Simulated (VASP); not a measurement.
# HfTeS (P3m1) in VASP: single point with PBEsol

Aim: the single point of HfTeS with PBEsol.

Program: VASP 6.6.1. These are calculated values, not measurements. Logs are shortened: lines on timing, memory, paths and dates and some standing lists are left out, and cuts for length are marked.

## (1) The cell of the first run

It takes space group P3m1 (No. 156, trigonal). Conventional cell: a = 3.263 Å, b = 3.263 Å, c = 5.694 Å, α = 90.00°, β = 90.00°, γ = 120.00°. Hf (site symmetry 3m) has 3 S at 2.42 Å and 3 Te at 2.75 Å and 6 Hf at 3.26 Å within 3.3 Å. Within 3.6 Å of Te (site symmetry 3m) lie 3 Hf at 2.75 Å and 3 S at 2.88 Å and 6 Te at 3.26 Å. Within 3.3 Å of S (site symmetry 3m) lie 3 Hf at 2.42 Å and 3 Te at 2.88 Å and 6 S at 3.26 Å.

## (2) Single point, PBEsol

Contents of INCAR:

```
SYSTEM = HfTeS
ALGO = Normal
EDIFF = 1E-6
ENCUT = 500
GGA = PS
GGA_COMPAT = .FALSE.
ISIF = 2
ISMEAR = -1
LASPH = .TRUE.
LCHARG = .TRUE.
LELF = .TRUE.
LREAL = .FALSE.
LVHAR = .TRUE.
LWAVE = .FALSE.
NBANDS = 18
NELM = 120
PREC = Accurate
SIGMA = 0.05
```

Contents of KPOINTS:

```
k-points
0
G
  8 8 4
  0 0 0
```

Contents of POSCAR:

```
HfTeS
1.0
    3.2632889463      0.0000000000      0.0000000000
   -1.6316444731      2.8260911274      0.0000000000
    0.0000000000      0.0000000000      5.6939135621
Hf Te S
1 1 1
Direct
    0.3333333333      0.6666666667      0.0282169276
    0.0000000000      0.0000000000      0.6773927790
    0.6666666667      0.3333333333      0.2943912934
```

Potentials or basis: VASP PAW PBE potentials, release 64 (Hf_pv, Te, S).

Run with:

```
$ cat potpaw_PBE.64/Hf_pv/POTCAR potpaw_PBE.64/Te/POTCAR potpaw_PBE.64/S/POTCAR > POTCAR
$ mpirun -np 1 vasp_std > vasp.out
```

OUTCAR:

```text
SYSTEM = HfTeS
   EDIFF = 1E-6
   ENCUT = 500
   GGA = PS
   ISIF = 2
   ISMEAR = -1
   LASPH = .TRUE.
   LREAL = .FALSE.
   NELM = 120
   PREC = Accurate

 ion  position               nearest neighbor table
   1  0.333  0.667  0.028-   3 2.42   3 2.42   3 2.42   2 2.75   2 2.75   2 2.75
   2  0.000  0.000  0.677-   1 2.75   1 2.75   1 2.75   3 2.88   3 2.88   3 2.88
   3  0.667  0.333  0.294-   1 2.42   1 2.42   1 2.42   2 2.88   2 2.88   2 2.88

  LATTYP: Found a hexagonal cell.
 ALAT       =     3.2632889463
 C/A-ratio  =     1.7448389204

  Lattice vectors:

 A1 = (   3.2632889463,   0.0000000000,   0.0000000000)
 A2 = (  -1.6316444731,   2.8260911274,   0.0000000000)
 A3 = (   0.0000000000,   0.0000000000,   5.6939135621)

Analysis of symmetry for initial positions (statically):
=====================================================================
 Subroutine PRICEL returns:
 Original cell was already a primitive cell.

 Routine SETGRP: Setting up the symmetry group for a
 hexagonal supercell.

 Subroutine GETGRP returns: Found  6 space group operations
 (whereof  6 operations were pure point group operations)
 out of a pool of 24 trial point group operations.

The static configuration has the point symmetry C_3v.

Analysis of symmetry for dynamics (positions and initial velocities):
=====================================================================
 Subroutine PRICEL returns:
 Original cell was already a primitive cell.

 Routine SETGRP: Setting up the symmetry group for a
 hexagonal supercell.

 Subroutine GETGRP returns: Found  6 space group operations
 (whereof  6 operations were pure point group operations)
 out of a pool of 24 trial point group operations.

The dynamic configuration has the point symmetry C_3v.

 Subroutine INISYM returns: Found  6 space group operations
 (whereof  6 operations are pure point group operations),
 and found     1 'primitive' translations

----------------------------------------------------------------------------------------

                                     Primitive cell

  volume of cell :      52.5113

  direct lattice vectors                    reciprocal lattice vectors
     3.263288946  0.000000000  0.000000000     0.306439306  0.176922816  0.000000000
    -1.631644473  2.826091127  0.000000000     0.000000000  0.353845632  0.000000000
[... 78 lines left out ...]
   PREC   = accura    normal or accurate (medium, high low for compatibility)
   ISTART =      0    job   : 0-new  1-cont  2-samecut
   ICHARG =      2    charge: 1-file 2-atom 10-const
   ISPIN  =      1    spin polarized calculation?
   LNONCOLLINEAR =      F non collinear calculations
   LSORBIT =      F    spin-orbit coupling
   LASPH  =      T    aspherical Exc in radial PAW
   ENCUT  =  500.0 eV  36.75 Ry    6.06 a.u.   5.95  5.95 10.38*2*pi/ulx,y,z
   NELM   =    120;   NELMIN=  2; NELMDL= -5     # of ELM steps
   EDIFF  = 0.1E-05   stopping-criterion for ELM
   LREAL  =      F    real-space projection
   EDIFFG = 0.1E-04   stopping-criterion for IOM
   NSW    =      0    number of steps for IOM
   IBRION =     -1    ionic relax: 0-MD 1-quasi-New 2-CG
   NFREE  =      0    steps in history (QN), initial steepest desc. (CG)
   ISIF   =      2    stress and relaxation
   ISYM   =      2    0-nonsym 1-usesym 2-fastsym
   POTIM  = 0.5000    time-step for ionic-motion
   TEBEG  =    0.0;   TEEND  =   0.0 temperature during run
   PSTRESS=    0.0 pullay stress
   NELECT =      22.0000    total number of electrons
   NUPDOWN=      -1.0000    fix difference up-down
   EMIN   =  10.00;   EMAX   =-10.00  energy-range for DOS
   EFERMI =   0.00;   METHOD = LEGACY
   ISMEAR =    -1;   SIGMA  =   0.05  broadening in eV -4-tet -1-fermi 0-gaus
   EFERMI_NEDOS =   21; number of points for ismear=-14 and -15
   IALGO  =     38    algorithm
   IMIX   =      4    mixing-type and parameters
     AMIX     =   0.40;   BMIX     =  1.00
     AMIX_MAG =   1.60;   BMIX_MAG =  1.00
  volume/ion in A,a.u.               =      17.50       118.12
  Fermi-wavevector in a.u.,A,eV,Ry     =   1.224987  2.314890 20.416815  1.500594
  Thomas-Fermi vector in A             =   2.360042
   LORBIT       =      0    0 simple, 1 ext, 2 COOP (PROOUT), +10 PAW based schemes
   GGA     = PS    functional components
   LHFCALC =     F    Hartree Fock is set to
   AEXX    =    0.0000 exact exchange contribution
   IVDW    =     0    specifies the selected vdW correction
   LEPSILON=     F    determine dielectric tensor
   LRPA    =     F    only Hartree local field effects (RPA)
 non-spin polarized calculation
  energy-cutoff  :      500.00
  volume of cell :       52.51
 maximum number of plane-waves:      1350
   NGX = 11   NGY = 11   NGZ = 21

 number of electron      21.9999996 magnetization

 Free energy of the ion-electron system (eV)
  ---------------------------------------------------
  ext. energy  EPLUGINS =         0.00000000
  ---------------------------------------------------
  free energy    TOTEN  =       -20.46977908 eV

  energy without entropy =      -20.45929813  energy(sigma->0) =      -20.46453861

 E-fermi :   9.6374     XC(G=0): -11.8649

 val. band max:        9.6356400285   @ k =   0.3750   0.1250   0.5000
 cond. band min:       9.6568648860   @ k =   0.2500   0.0000   0.5000
 fundamental gap:      0.0212248575
 Fermi energy:         9.6373719739

 k-point     1 :       0.0000    0.0000    0.0000
  band No.  band energies     occupation
      1     -20.9297      2.00000
      2     -20.5659      2.00000
      3     -20.5659      2.00000
      4      -6.3516      2.00000
      5      -2.7804      2.00000
      6       1.5146      2.00000
[... 481 lines left out ...]
      5      -1.7794      2.00000
      6       3.0920      2.00000
[... 10 lines left out ...]
     17      16.8647      0.00000
     18      17.8610      0.00000

 [... further k-points ...]
[... 5 lines left out ...]
  --------------------------------------------------------------------------------------
  -------------------------------------------------------------------------------------
  Total        9.8573385      9.8573385      9.9241266      0.0000000      0.0000000     -0.0000000
  in kB      300.7583488    300.7583488    302.7961286      0.0000000      0.0000000     -0.0000000
  external PRESSURE =     301.4376087 kB  Pullay stress =       0.0000000 kB

 VOLUME and BASIS-vectors are now :
 -----------------------------------------------------------------------------
  energy-cutoff  :      500.00
  volume of cell :       52.51
      direct lattice vectors                 reciprocal lattice vectors
     3.263288946  0.000000000  0.000000000     0.306439306  0.176922816  0.000000000
    -1.631644473  2.826091127  0.000000000     0.000000000  0.353845632  0.000000000
     0.000000000  0.000000000  5.693913562     0.000000000  0.000000000  0.175626129

 POSITION                                       TOTAL-FORCE (eV/Angst)
 -----------------------------------------------------------------------------------
     -0.00000      1.88406      0.16066        -0.000000     -0.000000      0.043804
      0.00000      0.00000      3.85702         0.000000     -0.000000     -0.026706
      1.63164      0.94203      1.67624        -0.000000      0.000000     -0.017098
 -----------------------------------------------------------------------------------
    total drift:                               -0.000000     -0.000000      0.000372

  FREE ENERGIE OF THE ION-ELECTRON SYSTEM (eV)
  ---------------------------------------------------
  free  energy   TOTEN  =       -20.4697790785 eV

  energy  without entropy=      -20.4592981346  energy(sigma->0) =      -20.46453861
```

OSZICAR:

```text
N       E                     dE             d eps       ncg     rms          rms(c)
DAV:   1     0.840983619847E+02    0.84098E+02   -0.10824E+04  1260   0.109E+03
DAV:   2    -0.169200888090E+02   -0.10102E+03   -0.98664E+02  1648   0.238E+02
DAV:   3    -0.211280574202E+02   -0.42080E+01   -0.41226E+01  1624   0.397E+01
DAV:   4    -0.211699149114E+02   -0.41857E-01   -0.41838E-01  1630   0.455E+00
DAV:   5    -0.211704526554E+02   -0.53774E-03   -0.53773E-03  1570   0.510E-01    0.656E+01
DAV:   6    -0.205564373634E+02    0.61402E+00   -0.10879E+00  1506   0.608E+00    0.394E+01
DAV:   7    -0.204960830368E+02    0.60354E-01   -0.88255E-01  1544   0.530E+00    0.276E+00
DAV:   8    -0.204729635316E+02    0.23120E-01   -0.10952E-01  1386   0.192E+00    0.144E+00
DAV:   9    -0.204699781337E+02    0.29854E-02   -0.13590E-02  1496   0.688E-01    0.866E-01
DAV:  10    -0.204698035026E+02    0.17463E-03   -0.27511E-03  1506   0.271E-01    0.285E-01
DAV:  11    -0.204697790549E+02    0.24448E-04   -0.24489E-04  1506   0.945E-02    0.904E-02
DAV:  12    -0.204697797226E+02   -0.66763E-06   -0.39623E-05  1440   0.360E-02    0.706E-02
DAV:  13    -0.204697790785E+02    0.64401E-06   -0.45793E-06  1392   0.117E-02
   1 F= -.20469779E+02 E0= -.20464539E+02  d E =-.104809E-01
```

Wall time 26 s (1 thread of Intel Xeon (Emerald Rapids), shared host); peak memory 0.18 GiB.

What came out:

| Quantity | Value |
| --- | --- |
| Free energy | -20.4698 eV |
| Pressure | 30.1 GPa |
| Largest force | 0.044 eV/Å |
| Band gap on the k mesh | zero (bands 11 and 12 overlap by 1.95 eV) |

Forces in eV/Å, atoms in the order of the input:
```
Hf   0.000  0.000  0.044
Te   0.000  0.000 -0.027
S    0.000  0.000 -0.017
```

Stress tensor (GPa, compression positive):
```
30.08  0.00  0.00
 0.00 30.08  0.00
 0.00  0.00 30.28
```

Caveat: the cell stands under pressure; the PAW data sets were made with another functional, which shifts forces and pressure a little; spin-orbit coupling is left out, which moves the levels of the heavy elements.

The gap in the log of VASP goes by the Fermi energy; the results here count the filled bands.